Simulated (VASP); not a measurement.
# NbRh (P4/mmm) in VASP: a series of runs

Runs on NbRh. Level: PBEsol. Tasks: electric field gradients.

Everything below comes from runs of VASP 6.6.1. Logs are shortened: lines on timing, memory, paths and dates and some standing lists are left out, and cuts for length are marked.

## 1. The cell of the first run

The structure is tetragonal, space group P4/mmm (No. 123). The conventional cell has a = 2.784 Å, b = 2.784 Å, c = 3.731 Å, α = 90.00°, β = 90.00°, γ = 90.00°. Nb (site symmetry 4/mmm) has 8 Rh at 2.71 Å and 10 Nb at 2.78 to 3.94 Å within 4.0 Å. Rh (site symmetry 4/mmm) has 8 Nb at 2.71 Å and 10 Rh at 2.78 to 3.94 Å within 4.0 Å.

## 2. Electric field gradients, PBEsol (14.46 Å³/atom)

Contents of INCAR:

```
SYSTEM = NbRh
PREC = Accurate ; ENCUT = 520
EDIFF = 1E-8 ; ISMEAR = -1
SIGMA = 0.05 ; LREAL = .FALSE.
LASPH = .TRUE. ; NELM = 100
ALGO = Normal ; ISIF = 2
LWAVE = .FALSE. ; LCHARG = .FALSE.
GGA = PS ; LEFG = .TRUE.
NBANDS = 21
```

Contents of KPOINTS:

```
regular mesh
0
G
  14 14 11
  0 0 0
```

Contents of POSCAR:

```
NbRh
1.0
    2.7839837210      0.0000000000      0.0000000000
    0.0000000000      2.7839837210      0.0000000000
    0.0000000000      0.0000000000      3.7312434881
Nb Rh
1 1
Direct
    0.0000000000      0.0000000000      0.0000000000
    0.5000000000      0.5000000000      0.5000000000
```

Potentials or basis: VASP PAW PBE potentials, release 64 (Nb_sv, Rh_pv).

Command:

```sh
> cat potpaw_PBE.64/Nb_sv/POTCAR potpaw_PBE.64/Rh_pv/POTCAR > POTCAR
> mpirun -np 1 vasp_std > vasp.out
```

OUTCAR:

```text
SYSTEM = NbRh
   PREC = Accurate
   ENCUT = 520
   EDIFF = 1E-8
   ISMEAR = -1
   LREAL = .FALSE.
   LASPH = .TRUE.
   NELM = 100
   ISIF = 2
   GGA = PS

 ion  position               nearest neighbor table
   1  0.000  0.000  0.000-   2 2.71   2 2.71   2 2.71   2 2.71   2 2.71   2 2.71   2 2.71   2 2.71

   2  0.500  0.500  0.500-   1 2.71   1 2.71   1 2.71   1 2.71   1 2.71   1 2.71   1 2.71   1 2.71

  LATTYP: Found a simple tetragonal cell.
 ALAT       =     2.7839837210
 C/A-ratio  =     1.3402533427

  Lattice vectors:

 A1 = (   2.7839837210,   0.0000000000,   0.0000000000)
 A2 = (   0.0000000000,   2.7839837210,   0.0000000000)
 A3 = (   0.0000000000,   0.0000000000,   3.7312434881)

Analysis of symmetry for initial positions (statically):
=====================================================================
 Subroutine PRICEL returns:
 Original cell was already a primitive cell.

 Routine SETGRP: Setting up the symmetry group for a
 simple tetragonal supercell.

 Subroutine GETGRP returns: Found 16 space group operations
 (whereof 16 operations were pure point group operations)
 out of a pool of 16 trial point group operations.

The static configuration has the point symmetry D_4h.

Analysis of symmetry for dynamics (positions and initial velocities):
=====================================================================
 Subroutine PRICEL returns:
 Original cell was already a primitive cell.

 Routine SETGRP: Setting up the symmetry group for a
 simple tetragonal supercell.

 Subroutine GETGRP returns: Found 16 space group operations
 (whereof 16 operations were pure point group operations)
 out of a pool of 16 trial point group operations.

The dynamic configuration has the point symmetry D_4h.

 Subroutine INISYM returns: Found 16 space group operations
 (whereof 16 operations are pure point group operations),
 and found     1 'primitive' translations

----------------------------------------------------------------------------------------

                                     Primitive cell

  volume of cell :      28.9192

  direct lattice vectors                    reciprocal lattice vectors
     2.783983721  0.000000000  0.000000000     0.359197503  0.000000000  0.000000000
     0.000000000  2.783983721  0.000000000     0.000000000  0.359197503  0.000000000
     0.000000000  0.000000000  3.731243488     0.000000000  0.000000000  0.268007168

  length of vectors
     2.783983721  2.783983721  3.731243488     0.359197503  0.359197503  0.268007168

  position of ions in fractional coordinates (direct lattice)
     0.000000000  0.000000000  0.000000000
     0.500000000  0.500000000  0.500000000

  ion indices of the primitive-cell ions
   primitive index   ion index
                 1           1
                 2           2

----------------------------------------------------------------------------------------

 KPOINTS: regular mesh

Automatic generation of k-mesh.
 Grid dimensions read from file:
 generate k-points for:   14   14   11

 Generating k-lattice:

  Cartesian coordinates                     Fractional coordinates (reciprocal lattice)
     0.025656964  0.000000000  0.000000000     0.071428571  0.000000000  0.000000000
     0.000000000  0.025656964  0.000000000     0.000000000  0.071428571  0.000000000
     0.000000000  0.000000000  0.024364288     0.000000000  0.000000000  0.090909091

  Length of vectors
     0.025656964  0.025656964  0.024364288

  Shift w.r.t. Gamma in fractional coordinates (k-lattice)
     0.000000000  0.000000000  0.000000000

 Subroutine IBZKPT returns following result:
 ===========================================

 Found    216 irreducible k-points:

 Following reciprocal coordinates:
            Coordinates               Weight
  0.000000  0.000000  0.000000      1.000000
  0.071429  0.000000  0.000000      4.000000
  0.142857  0.000000  0.000000      4.000000
  0.214286  0.000000  0.000000      4.000000
  0.285714  0.000000  0.000000      4.000000
  0.357143  0.000000  0.000000      4.000000
[... 16 lines left out ...]
  0.285714  0.214286  0.000000      8.000000
  0.357143  0.214286  0.000000      8.000000
 [... further k-points ...]
   k-points           NKPTS =    216   k-points in BZ     NKDIM =    216   number of bands    NBANDS=     21
   number of dos      NEDOS =    301   number of ions     NIONS =      2
   total plane-waves  NPLWV =  16128
   dimension x,y,z NGX =    24 NGY =   24 NGZ =   28
   dimension x,y,z NGXF=    48 NGYF=   48 NGZF=   56
   ions per type =               1   1
   NGX,Y,Z   is equivalent  to a cutoff of  14.33, 14.33, 12.48 a.u.
   NGXF,Y,Z  is equivalent  to a cutoff of  28.66, 28.66, 24.95 a.u.
 SYSTEM =  NbRh
   PREC   = accura    normal or accurate (medium, high low for compatibility)
   ISTART =      0    job   : 0-new  1-cont  2-samecut
   ICHARG =      2    charge: 1-file 2-atom 10-const
   ISPIN  =      1    spin polarized calculation?
   LNONCOLLINEAR =      F non collinear calculations
   LSORBIT =      F    spin-orbit coupling
   LASPH  =      T    aspherical Exc in radial PAW
   ENCUT  =  520.0 eV  38.22 Ry    6.18 a.u.   5.18  5.18  6.94*2*pi/ulx,y,z
   NELM   =    100;   NELMIN=  2; NELMDL= -5     # of ELM steps
   EDIFF  = 0.1E-07   stopping-criterion for ELM
   LREAL  =      F    real-space projection
   EDIFFG = 0.1E-06   stopping-criterion for IOM
   NSW    =      0    number of steps for IOM
   IBRION =     -1    ionic relax: 0-MD 1-quasi-New 2-CG
   NFREE  =      0    steps in history (QN), initial steepest desc. (CG)
   ISIF   =      2    stress and relaxation
   ISYM   =      2    0-nonsym 1-usesym 2-fastsym
   POTIM  = 0.5000    time-step for ionic-motion
   TEBEG  =    0.0;   TEEND  =   0.0 temperature during run
   PSTRESS=    0.0 pullay stress
   NELECT =      28.0000    total number of electrons
   NUPDOWN=      -1.0000    fix difference up-down
   EMIN   =  10.00;   EMAX   =-10.00  energy-range for DOS
   EFERMI =   0.00;   METHOD = LEGACY
   ISMEAR =    -1;   SIGMA  =   0.05  broadening in eV -4-tet -1-fermi 0-gaus
   EFERMI_NEDOS =   21; number of points for ismear=-14 and -15
   IALGO  =     38    algorithm
   IMIX   =      4    mixing-type and parameters
     AMIX     =   0.40;   BMIX     =  1.00
     AMIX_MAG =   1.60;   BMIX_MAG =  1.00
  volume/ion in A,a.u.               =      14.46        97.58
  Fermi-wavevector in a.u.,A,eV,Ry     =   1.619566  3.060535 35.687978  2.622992
  Thomas-Fermi vector in A             =   2.713646
   LORBIT       =      0    0 simple, 1 ext, 2 COOP (PROOUT), +10 PAW based schemes
   GGA     = PS    functional components
   LHFCALC =     F    Hartree Fock is set to
   AEXX    =    0.0000 exact exchange contribution
   IVDW    =     0    specifies the selected vdW correction
   LEPSILON=     F    determine dielectric tensor
   LRPA    =     F    only Hartree local field effects (RPA)
 non-spin polarized calculation
  energy-cutoff  :      520.00
  volume of cell :       28.92
 maximum number of plane-waves:       800
 NGX is ok and might be reduce to    24
   NGX = 11   NGY = 11   NGZ = 13

 number of electron      28.0000002 magnetization

 Free energy of the ion-electron system (eV)
  ---------------------------------------------------
  ext. energy  EPLUGINS =         0.00000000
  ---------------------------------------------------
  free energy    TOTEN  =       -19.86643493 eV

  energy without entropy =      -19.85280511  energy(sigma->0) =      -19.85962002

 E-fermi :  12.9959     XC(G=0): -13.8697

 val. band max:       12.9932926652   @ k =   0.4286   0.1429   0.2727
 cond. band min:      13.0080703236   @ k =   0.3571   0.3571   0.0000
 fundamental gap:      0.0147776584
 Fermi energy:        12.9959065224

 k-point     1 :       0.0000    0.0000    0.0000
  band No.  band energies     occupation
      1     -41.6834      2.00000
      2     -33.5770      2.00000
      3     -33.3184      2.00000
      4     -33.3184      2.00000
      5     -17.7917      2.00000
      6     -17.1610      2.00000
[... 13 lines left out ...]
     20      25.4573      0.00000
     21      25.4573      0.00000
[... 529 lines left out ...]
 k-point    24 :       0.3571    0.2143    0.0000
  band No.  band energies     occupation
      1     -41.5133      2.00000
      2     -33.5333      2.00000
      3     -33.5331      2.00000
      4     -33.4074      2.00000
      5     -18.0987      2.00000
      6     -17.6653      2.00000
[... 13 lines left out ...]
     20      26.0610      0.00000
     21      26.1086      0.00000

 [... further k-points ...]

------------------------ aborting loop because EDIFF is reached ----------------------------------------

  FORCE on cell =-STRESS in cart. coord.  units (eV):
  Direction    XX          YY          ZZ          XY          YZ          ZX
  --------------------------------------------------------------------------------------
  -------------------------------------------------------------------------------------
  Total        2.6950504      2.6950504      3.3276245      0.0000000      0.0000000      0.0000000
  in kB      149.3105490    149.3105490    184.3562732      0.0000000      0.0000000      0.0000000
  external PRESSURE =     160.9924571 kB  Pullay stress =       0.0000000 kB

 VOLUME and BASIS-vectors are now :
 -----------------------------------------------------------------------------
  energy-cutoff  :      520.00
  volume of cell :       28.92
      direct lattice vectors                 reciprocal lattice vectors
     2.783983721  0.000000000  0.000000000     0.359197503  0.000000000  0.000000000
     0.000000000  2.783983721  0.000000000     0.000000000  0.359197503  0.000000000
     0.000000000  0.000000000  3.731243488     0.000000000  0.000000000  0.268007168

 POSITION                                       TOTAL-FORCE (eV/Angst)
 -----------------------------------------------------------------------------------
      0.00000      0.00000      0.00000         0.000000      0.000000      0.000000
      1.39199      1.39199      1.86562         0.000000      0.000000      0.000000
 -----------------------------------------------------------------------------------
    total drift:                                0.000000      0.000000     -0.000000

  FREE ENERGIE OF THE ION-ELECTRON SYSTEM (eV)
  ---------------------------------------------------
  free  energy   TOTEN  =       -19.8664349330 eV

  energy  without entropy=      -19.8528051116  energy(sigma->0) =      -19.85962002

 Electric field gradients (V/A^2)
---------------------------------------------------------------------
 ion       V_xx      V_yy      V_zz      V_xy      V_xz      V_yz
---------------------------------------------------------------------
   1      15.449    15.449   -30.898    -0.000    -0.000    -0.000
   2     -18.271   -18.271    36.541     0.000     0.000     0.000
---------------------------------------------------------------------

 Electric field gradients after diagonalization (V/A^2)
 (convention: |V_zz| > |V_xx| > |V_yy|)
----------------------------------------------------------------------
 ion       V_xx      V_yy      V_zz     asymmetry (V_yy - V_xx)/ V_zz
----------------------------------------------------------------------
   1      15.449    15.449   -30.898       0.000
   2     -18.271   -18.271    36.541       0.000
----------------------------------------------------------------------

           NMR quadrupolar parameters

 Cq : quadrupolar parameter    Cq=e*Q*V_zz/h
 eta: asymmetry parameters     (V_yy - V_xx)/ V_zz
 Q  : nuclear electric quadrupole moment in mb (millibarn)
----------------------------------------------------------------------
 ion       Cq(MHz)       eta       Q (mb)
----------------------------------------------------------------------
   1      -0.075       0.000       1.000
   2       0.088       0.000       1.000
----------------------------------------------------------------------
```

Wall time 2.2 min (1 thread of AMD EPYC 7R43 (Zen 3), shared host); peak memory 0.21 GiB.

Results:

```
Free energy                             : -19.8664 eV
Pressure                                : 16.1 GPa
Band gap on the k mesh                  : zero (bands 14 and 15 overlap by 5.11 eV)
Largest electric field gradient by atom : Nb -30.9; Rh +36.5 V/Å²
```

Levels at points of the mesh, in eV from the Fermi level:
```
           k point  band 10  band 11  band 12  band 13  band 14  band 15  band 16  band 17  band 18  band 19
(0.00, 0.00, 0.00)    -5.49    -2.47    -2.47    -1.03    -0.73     1.31     4.55     4.55     4.78     4.80
(0.50, 0.00, 0.00)    -3.27    -3.11    -1.97    -1.77    -1.66    -1.42     1.27     2.88     3.00     7.84
(0.50, 0.50, 0.00)    -5.37    -5.37     0.64     1.54     3.62     3.62     4.06     4.06     4.21     6.57
```

Electric field gradients, principal values (V/Å²):
```
atom    least   middle  greatest (by size)
1 Nb   15.449   15.449             -30.898
2 Rh  -18.271  -18.271              36.541
```

Caveat: the cell stands under pressure; without QUAD_EFG the Cq values of the log hold for a quadrupole moment of 1 mb, not for the nuclei; the PAW data sets were made with another functional, which shifts forces and pressure a little.

## 3. Electric field gradients, PBEsol (14.46 Å³/atom)

Contents of INCAR:

```
PREC = Accurate
ENCUT = 520
EDIFF = 1E-8
ISMEAR = -1
SIGMA = 0.05
LREAL = False
LASPH = True
NELM = 80
ALGO = Normal
ISIF = 2
LWAVE = False
LCHARG = False
GGA = PS
LEFG = True
NBANDS = 21
```

Contents of KPOINTS:

```
regular mesh
0
Gamma
  14 14 11
```

POSCAR is that of step 2.

Potentials or basis: VASP PAW PBE potentials, release 64 (Nb_sv, Rh_pv).

Command:

```sh
> cat potpaw_PBE.64/Nb_sv/POTCAR potpaw_PBE.64/Rh_pv/POTCAR > POTCAR
> mpirun -np 1 vasp_std > vasp.out
```

OUTCAR:

```text
PREC = Accurate
   ENCUT = 520
   EDIFF = 1E-8
   ISMEAR = -1
   LREAL = False
   LASPH = True
   NELM = 80
   ISIF = 2
   GGA = PS

 ion  position               nearest neighbor table
   1  0.000  0.000  0.000-   2 2.71   2 2.71   2 2.71   2 2.71   2 2.71   2 2.71   2 2.71   2 2.71

   2  0.500  0.500  0.500-   1 2.71   1 2.71   1 2.71   1 2.71   1 2.71   1 2.71   1 2.71   1 2.71

  LATTYP: Found a simple tetragonal cell.
 ALAT       =     2.7839837210
 C/A-ratio  =     1.3402533427

  Lattice vectors:

 A1 = (   2.7839837210,   0.0000000000,   0.0000000000)
 A2 = (   0.0000000000,   2.7839837210,   0.0000000000)
 A3 = (   0.0000000000,   0.0000000000,   3.7312434881)

Analysis of symmetry for initial positions (statically):
=====================================================================
 Subroutine PRICEL returns:
 Original cell was already a primitive cell.

[... 767 lines left out ...]
  volume of cell :       28.92
      direct lattice vectors                 reciprocal lattice vectors
     2.783983721  0.000000000  0.000000000     0.359197503  0.000000000  0.000000000
     0.000000000  2.783983721  0.000000000     0.000000000  0.359197503  0.000000000
     0.000000000  0.000000000  3.731243488     0.000000000  0.000000000  0.268007168

 POSITION                                       TOTAL-FORCE (eV/Angst)
 -----------------------------------------------------------------------------------
      0.00000      0.00000      0.00000         0.000000      0.000000      0.000000
      1.39199      1.39199      1.86562         0.000000      0.000000      0.000000
 -----------------------------------------------------------------------------------
    total drift:                                0.000000      0.000000     -0.000000

  FREE ENERGIE OF THE ION-ELECTRON SYSTEM (eV)
  ---------------------------------------------------
  free  energy   TOTEN  =       -19.8664349330 eV

  energy  without entropy=      -19.8528051116  energy(sigma->0) =      -19.85962002

 Electric field gradients (V/A^2)
---------------------------------------------------------------------
 ion       V_xx      V_yy      V_zz      V_xy      V_xz      V_yz
---------------------------------------------------------------------
   1      15.449    15.449   -30.898    -0.000    -0.000    -0.000
   2     -18.271   -18.271    36.541     0.000     0.000     0.000
---------------------------------------------------------------------

 Electric field gradients after diagonalization (V/A^2)
 (convention: |V_zz| > |V_xx| > |V_yy|)
----------------------------------------------------------------------
 ion       V_xx      V_yy      V_zz     asymmetry (V_yy - V_xx)/ V_zz
----------------------------------------------------------------------
   1      15.449    15.449   -30.898       0.000
   2     -18.271   -18.271    36.541       0.000
----------------------------------------------------------------------

           NMR quadrupolar parameters

 Cq : quadrupolar parameter    Cq=e*Q*V_zz/h
 eta: asymmetry parameters     (V_yy - V_xx)/ V_zz
 Q  : nuclear electric quadrupole moment in mb (millibarn)
----------------------------------------------------------------------
 ion       Cq(MHz)       eta       Q (mb)
----------------------------------------------------------------------
   1      -0.075       0.000       1.000
   2       0.088       0.000       1.000
----------------------------------------------------------------------
```

OSZICAR:

```text
N       E                     dE             d eps       ncg     rms          rms(c)
DAV:   1     0.318061072412E+03    0.31806E+03   -0.16908E+04  9072   0.149E+03
DAV:   2    -0.916878805334E+01   -0.32723E+03   -0.31879E+03  9690   0.518E+02
DAV:   3    -0.204351750175E+02   -0.11266E+02   -0.10801E+02 13609   0.914E+01
DAV:   4    -0.209506615272E+02   -0.51549E+00   -0.51231E+00 12780   0.152E+01
DAV:   5    -0.209657949106E+02   -0.15133E-01   -0.15129E-01 13267   0.242E+00    0.134E+01
DAV:   6    -0.200230671846E+02    0.94273E+00   -0.25974E+00 10759   0.150E+01    0.408E+00
DAV:   7    -0.199955332126E+02    0.27534E-01   -0.16168E+00 14445   0.921E+00    0.358E+00
DAV:   8    -0.198646708406E+02    0.13086E+00   -0.55988E-01 10433   0.531E+00    0.109E+00
DAV:   9    -0.198666092458E+02   -0.19384E-02   -0.23599E-02 11056   0.159E+00    0.118E-01
DAV:  10    -0.198663928221E+02    0.21642E-03   -0.12943E-03 11743   0.318E-01    0.692E-02
DAV:  11    -0.198664395313E+02   -0.46709E-04   -0.92717E-05 13663   0.950E-02    0.171E-02
DAV:  12    -0.198664352663E+02    0.42650E-05   -0.93941E-06 12170   0.282E-02    0.774E-03
DAV:  13    -0.198664348867E+02    0.37966E-06   -0.70710E-07 12011   0.956E-03    0.685E-04
DAV:  14    -0.198664349077E+02   -0.21003E-07   -0.27394E-08 10075   0.174E-03    0.233E-04
DAV:  15    -0.198664349309E+02   -0.23263E-07   -0.44443E-09  7366   0.660E-04    0.593E-05
DAV:  16    -0.198664349330E+02   -0.20968E-08   -0.13629E-09  6376   0.347E-04
   1 F= -.19866435E+02 E0= -.19859620E+02  d E =-.136298E-01
```

stdout:

```text
POSCAR found type information on POSCAR NbRh
 POSCAR found :  2 types and       2 ions
 scaLAPACK will be used
 -----------------------------------------------------------------------------
|                                                                             |
|                                                                             |
|     You enforced a specific xc type in the INCAR file but a different       |
|     I HOPE YOU KNOW WHAT YOU ARE DOING!                                     |
|                                                                             |
 -----------------------------------------------------------------------------

 LDA part: xc-table for (Slater+PW92), standard interpolation
 POSCAR, INCAR and KPOINTS ok, starting setup
 FFT: planning ... GRIDC
 FFT: planning ... GRID_SOFT
 FFT: planning ... GRID
 WAVECAR not read
 entering main loop
ion   1

ion   2
```

Wall time 2.2 min (1 thread of AMD EPYC 7R43 (Zen 3), shared host); peak memory 0.21 GiB.

Results:

- Free energy: -19.8664 eV
- Pressure: 16.1 GPa
- Band gap on the k mesh: zero (bands 14 and 15 overlap by 5.11 eV)
- Largest electric field gradient by atom: Nb -30.9; Rh +36.5 V/Å²

Stress tensor (GPa, compression positive):
```
14.93  0.00  0.00
 0.00 14.93  0.00
 0.00  0.00 18.44
```

Electric field gradients, principal values (V/Å²):
```
atom    least   middle  greatest (by size)
1 Nb   15.449   15.449             -30.898
2 Rh  -18.271  -18.271              36.541
```

Caveat: the cell stands under pressure; without QUAD_EFG the Cq values of the log hold for a quadrupole moment of 1 mb, not for the nuclei; the PAW data sets were made with another functional, which shifts forces and pressure a little.

(Part 1 of 2 ends here.)
